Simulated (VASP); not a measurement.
# Ti2AlC (P6_3/mmc) in VASP: further runs, part 2 of 2

VASP 6.6.1. Earlier steps stand in the parts before.

### 3 Single point, PBEsol

This run uses another cell than the first one, of 14.96 Å³/atom.

The input, INCAR:

```
SYSTEM = Ti2AlC
PREC     = Accurate       ! precision mode
ENCUT    = 520            ! plane-wave cutoff, eV
EDIFF    = 1E-7           ! SCF threshold, eV
ISMEAR   = 1              ! smearing method
SIGMA    = 0.15           ! smearing width, eV
LREAL    = .FALSE.        ! projectors in reciprocal space
LASPH    = .TRUE.         ! aspherical terms in the spheres
NELM     = 100            ! most SCF steps
ALGO     = Normal         ! electronic algorithm
ISIF     = 2              ! what is computed and relaxed
LWAVE    = .FALSE.        ! write WAVECAR
LCHARG   = .FALSE.        ! write CHGCAR
GGA      = PS             ! functional
NBANDS   = 41             ! bands
```

The input, KPOINTS:

```
Automatic mesh
0
G
  10 10 2
  0 0 0
```

The input, POSCAR:

```
Ti2AlC
1.0
    3.1368979128      0.0000000000      0.0000000000
   -1.5684489564      2.7166332735      0.0000000000
    0.0000000000      0.0000000000     14.0416181590
Ti Al C
4 2 2
Direct
    0.3333333333      0.6666666667      0.0840131100
    0.6666666667      0.3333333333      0.5840131100
    0.6666666667      0.3333333333      0.9159868900
    0.3333333333      0.6666666667      0.4159868900
    0.3333333333      0.6666666667      0.7500000000
    0.6666666667      0.3333333333      0.2500000000
    0.0000000000      0.0000000000      0.0000000000
    0.0000000000      0.0000000000      0.5000000000
```

Potentials or basis: VASP PAW PBE potentials, release 64 (Ti_sv, Al, C).

Launch:

```bash
cat potpaw_PBE.64/Ti_sv/POTCAR potpaw_PBE.64/Al/POTCAR potpaw_PBE.64/C/POTCAR > POTCAR
mpirun -np 1 vasp_std > vasp.out
```

OUTCAR:

```text
SYSTEM = Ti2AlC
   PREC = Accurate
   ENCUT = 520
   EDIFF = 1E-7
   ISMEAR = 1
   LREAL = .FALSE.
   LASPH = .TRUE.
   NELM = 100
   ISIF = 2
   GGA = PS

 ion  position               nearest neighbor table
   1  0.333  0.667  0.084-   7 2.16   7 2.16   7 2.16   6 2.95   6 2.95   6 2.95
   2  0.667  0.333  0.584-   8 2.16   8 2.16   8 2.16   5 2.95   5 2.95   5 2.95
   3  0.667  0.333  0.916-   7 2.16   7 2.16   7 2.16   5 2.95   5 2.95   5 2.95
   4  0.333  0.667  0.416-   8 2.16   8 2.16   8 2.16   6 2.95   6 2.95   6 2.95
   5  0.333  0.667  0.750-   2 2.95   3 2.95   2 2.95   3 2.95   2 2.95   3 2.95
   6  0.667  0.333  0.250-   1 2.95   4 2.95   1 2.95   4 2.95   1 2.95   4 2.95
   7  0.000  0.000  0.000-   1 2.16   3 2.16   3 2.16   1 2.16   3 2.16   1 2.16
   8  0.000  0.000  0.500-   4 2.16   2 2.16   4 2.16   2 2.16   2 2.16   4 2.16

  LATTYP: Found a hexagonal cell.
 ALAT       =     3.1368979128
 C/A-ratio  =     4.4762751449

  Lattice vectors:

 A1 = (   3.1368979128,   0.0000000000,   0.0000000000)
 A2 = (  -1.5684489564,   2.7166332735,   0.0000000000)
 A3 = (   0.0000000000,   0.0000000000,  14.0416181590)

Analysis of symmetry for initial positions (statically):
=====================================================================
 Subroutine PRICEL returns:
 Original cell was already a primitive cell.

 Routine SETGRP: Setting up the symmetry group for a
 hexagonal supercell.

 Subroutine GETGRP returns: Found 24 space group operations
 (whereof 12 operations were pure point group operations)
 out of a pool of 24 trial point group operations.

The static configuration has the point symmetry D_3d.
 The point group associated with its full space group is D_6h.

Analysis of symmetry for dynamics (positions and initial velocities):
=====================================================================
 Subroutine PRICEL returns:
 Original cell was already a primitive cell.

 Routine SETGRP: Setting up the symmetry group for a
[... 144 lines left out ...]
   GGA     = PS    functional components
   LHFCALC =     F    Hartree Fock is set to
   AEXX    =    0.0000 exact exchange contribution
   IVDW    =     0    specifies the selected vdW correction
   LEPSILON=     F    determine dielectric tensor
   LRPA    =     F    only Hartree local field effects (RPA)
 non-spin polarized calculation
 Methfessel and Paxton  Order N= 1 SIGMA  =   0.15
  energy-cutoff  :      520.00
  volume of cell :      119.66
 maximum number of plane-waves:      3244
 NGX is ok and might be reduce to    24
   NGX = 11   NGY = 11   NGZ = 53

 number of electron      62.0000015 magnetization

 Free energy of the ion-electron system (eV)
  ---------------------------------------------------
  ext. energy  EPLUGINS =         0.00000000
  ---------------------------------------------------
  free energy    TOTEN  =       -66.38039567 eV

  energy without entropy =      -66.37897764  energy(sigma->0) =      -66.37992300

 E-fermi :   7.2225     XC(G=0): -11.1773

 val. band max:        7.1968701949   @ k =   0.2000  -0.0000   0.0000
 cond. band min:       7.2275022503   @ k =   0.3000   0.0000   0.0000
 fundamental gap:      0.0306320554
 Fermi energy:         7.2224859338

 k-point     1 :       0.0000    0.0000    0.0000
  band No.  band energies     occupation
      1     -49.3273      2.00000
      2     -49.3272      2.00000
      3     -49.2759      2.00000
      4     -49.2758      2.00000
      5     -25.8871      2.00000
      6     -25.8855      2.00000
[... 1045 lines left out ...]
     40      10.0822     -0.00000
     41      10.3337      0.00000

 [... further k-points ...]

------------------------ aborting loop because EDIFF is reached ----------------------------------------

  FORCE on cell =-STRESS in cart. coord.  units (eV):
  Direction    XX          YY          ZZ          XY          YZ          ZX
  --------------------------------------------------------------------------------------
  -------------------------------------------------------------------------------------
  Total       -9.9332915     -9.9332915    -10.3507245      0.0000000      0.0000000      0.0000000
  in kB     -133.0010912   -133.0010904   -138.5902797      0.0000000      0.0000000      0.0000000
  external PRESSURE =    -134.8641537 kB  Pullay stress =       0.0000000 kB

 VOLUME and BASIS-vectors are now :
 -----------------------------------------------------------------------------
  energy-cutoff  :      520.00
  volume of cell :      119.66
      direct lattice vectors                 reciprocal lattice vectors
     3.136897913  0.000000000  0.000000000     0.318786275  0.184051342  0.000000000
    -1.568448956  2.716633273  0.000000000     0.000000000  0.368102684  0.000000000
     0.000000000  0.000000000 14.041618159     0.000000000  0.000000000  0.071216863

 POSITION                                       TOTAL-FORCE (eV/Angst)
 -----------------------------------------------------------------------------------
     -0.00000      1.81109      1.17968        -0.000000     -0.000000     -0.967498
      1.56845      0.90554      8.20049         0.000000      0.000000     -0.967498
      1.56845      0.90554     12.86194        -0.000000      0.000000      0.967498
     -0.00000      1.81109      5.84113        -0.000000      0.000000      0.967498
     -0.00000      1.81109     10.53121         0.000000      0.000000     -0.000000
      1.56845      0.90554      3.51040        -0.000000     -0.000000     -0.000000
      0.00000      0.00000      0.00000         0.000000      0.000000     -0.000000
      0.00000      0.00000      7.02081         0.000000      0.000000     -0.000000
 -----------------------------------------------------------------------------------
    total drift:                               -0.000000      0.000000     -0.000000

  FREE ENERGIE OF THE ION-ELECTRON SYSTEM (eV)
  ---------------------------------------------------
  free  energy   TOTEN  =       -66.3803956739 eV

  energy  without entropy=      -66.3789776385  energy(sigma->0) =      -66.37992300
```

OSZICAR:

```text
N       E                     dE             d eps       ncg     rms          rms(c)
DAV:   1     0.763738808504E+03    0.76374E+03   -0.30283E+04  2296   0.171E+03
DAV:   2     0.351330363672E+02   -0.72861E+03   -0.70682E+03  2296   0.526E+02
DAV:   3    -0.709108383317E+02   -0.10604E+03   -0.10263E+03  3582   0.168E+02
DAV:   4    -0.817448591538E+02   -0.10834E+02   -0.10788E+02  3344   0.512E+01
DAV:   5    -0.825253051979E+02   -0.78045E+00   -0.78005E+00  3582   0.123E+01    0.286E+01
DAV:   6    -0.667253835574E+02    0.15800E+02   -0.12600E+02  3201   0.652E+01    0.787E+00
DAV:   7    -0.664574549825E+02    0.26793E+00   -0.14846E+01  3354   0.199E+01    0.504E+00
DAV:   8    -0.663837751010E+02    0.73680E-01   -0.80232E-01  3378   0.480E+00    0.191E+00
DAV:   9    -0.663765630390E+02    0.72121E-02   -0.17511E-01  3346   0.219E+00    0.826E-01
DAV:  10    -0.663798971903E+02   -0.33342E-02   -0.21193E-02  3173   0.100E+00    0.372E-01
DAV:  11    -0.663803281628E+02   -0.43097E-03   -0.74329E-03  3377   0.494E-01    0.503E-02
DAV:  12    -0.663804038055E+02   -0.75643E-04   -0.75577E-04  3423   0.181E-01    0.226E-02
DAV:  13    -0.663803961189E+02    0.76866E-05   -0.91821E-05  3397   0.500E-02    0.524E-03
DAV:  14    -0.663803957345E+02    0.38442E-06   -0.48408E-06  3239   0.148E-02    0.341E-03
DAV:  15    -0.663803957423E+02   -0.77816E-08   -0.14022E-06  3464   0.628E-03    0.957E-04
DAV:  16    -0.663803956202E+02    0.12210E-06   -0.14251E-07  1946   0.259E-03    0.362E-04
DAV:  17    -0.663803956739E+02   -0.53661E-07   -0.28693E-08  1815   0.131E-03
   1 F= -.66380396E+02 E0= -.66379923E+02  d E =-.141804E-02
```

Run time: 1.7 min. Hardware: 1 thread of Intel Xeon 6975P-C (Granite Rapids), shared host; peak memory 0.28 GiB.

Results:

```
Free energy            : -66.3804 eV
Pressure               : -13.5 GPa
Largest force          : 0.967 eV/Å
Band gap on the k mesh : zero (bands 31 and 32 overlap by 1.65 eV)
```

Forces in eV/Å, atoms in the order of the input:
```
Ti   0.000  0.000 -0.967
Ti   0.000  0.000 -0.967
Ti   0.000  0.000  0.967
Ti   0.000  0.000  0.967
Al   0.000  0.000  0.000
Al   0.000  0.000  0.000
C    0.000  0.000  0.000
C    0.000  0.000  0.000
```

Stress tensor (GPa, compression positive):
```
-13.30   0.00   0.00
  0.00 -13.30   0.00
  0.00   0.00 -13.86
```

Caveat: the cell stands under tension; the PAW data sets were made with another functional, which shifts forces and pressure a little.

### 4 Single point, PBEsol

This run uses another cell than the first one, of 15.51 Å³/atom.

The input, INCAR:

```
PREC = Accurate
ENCUT = 520
EDIFF = 1E-6
ISMEAR = 1
SIGMA = 0.15
LREAL = False
LASPH = True
NELM = 60
ALGO = Normal
ISIF = 2
LWAVE = False
LCHARG = False
GGA = PS
NBANDS = 41
```

The input, KPOINTS:

```
Automatic mesh
0
Gamma
  10 10 2
```

POSCAR, as its differences from that of step 3:

```diff
@@ -2,5 +2,5 @@
 1.0
-    3.1368979128      0.0000000000      0.0000000000
-   -1.5684489564      2.7166332735      0.0000000000
-    0.0000000000      0.0000000000     14.0416181590
+    3.1751565360      0.0000000000      0.0000000000
+   -1.5875782680      2.7497662130      0.0000000000
+    0.0000000000      0.0000000000     14.2128742829
 Ti Al C
```

Launch:

```bash
cat potpaw_PBE.64/Ti_sv/POTCAR potpaw_PBE.64/Al/POTCAR potpaw_PBE.64/C/POTCAR > POTCAR
mpirun -np 1 vasp_std > vasp.out
```

It took 94 s on 1 thread of Intel Xeon 6975P-C (Granite Rapids), shared host; peak memory 0.29 GiB.

The run converged. Its results:

| Quantity | Value |
| --- | --- |
| Free energy | -65.9547 eV |
| Pressure | -17.2 GPa |
| Largest force | 1.220 eV/Å |
| Band gap on the k mesh | zero (bands 31 and 32 overlap by 1.59 eV) |

Forces in eV/Å, atoms in the order of the input:
```
Ti   0.000  0.000 -1.220
Ti   0.000  0.000 -1.220
Ti   0.000  0.000  1.220
Ti   0.000  0.000  1.220
Al   0.000  0.000  0.000
Al   0.000  0.000  0.000
C    0.000  0.000  0.000
C    0.000  0.000  0.000
```

Stress tensor (GPa, compression positive):
```
-16.97   0.00   0.00
  0.00 -16.97   0.00
  0.00   0.00 -17.79
```

Levels at points of the mesh, in eV from the Fermi level:
```
           k point  band 28  band 29  band 30  band 31  band 32  band 33  band 34  band 35  band 36  band 37
(0.00, 0.00, 0.00)    -1.25     0.27     0.57     0.77     0.77     0.79     0.79     1.52     1.52     1.56
(0.50, 0.00, 0.00)    -1.98    -1.15    -1.10    -0.73    -0.72     1.40     1.81     1.86     2.06     2.44
(0.00, 0.00, 0.50)    -1.73     0.44     0.44     0.78     0.78     0.78     0.78     1.54     1.54     1.54
(0.50, 0.00, 0.50)    -2.18    -1.12    -1.12    -0.72    -0.72     1.62     1.62     1.95     1.95     2.47
```

Caveat: the cell stands under tension; the PAW data sets were made with another functional, which shifts forces and pressure a little.

### 5 Summary

| cell | gap on the mesh (eV) | pressure (GPa) | largest force (eV/Å) |
| --- | --- | --- | --- |
| a = 3.098, b = 3.098, c = 13.866 Å, angles 90.0, 90.0, 120.0°, 8 atoms | none | -8.8 | 0.67 |
| a = 3.137, b = 3.137, c = 14.042 Å, angles 90.0, 90.0, 120.0°, 8 atoms | none | -13.5 | 0.97 |
| a = 3.175, b = 3.175, c = 14.213 Å, angles 90.0, 90.0, 120.0°, 8 atoms | none | -17.2 | 1.22 |

Alike in all rows: task single point; level PBEsol; potentials or basis VASP PAW PBE potentials, release 64 (Ti_sv, Al, C); no spin polarisation; k mesh 10 × 10 × 2; cutoff (eV) 520; smearing methfessel-paxton 0.15 eV.

Caveats: the cell stands under tension; the PAW data sets were made with another functional, which shifts forces and pressure a little.

Total energies depend on the potentials used, so only differences within one code and one set of settings carry meaning.
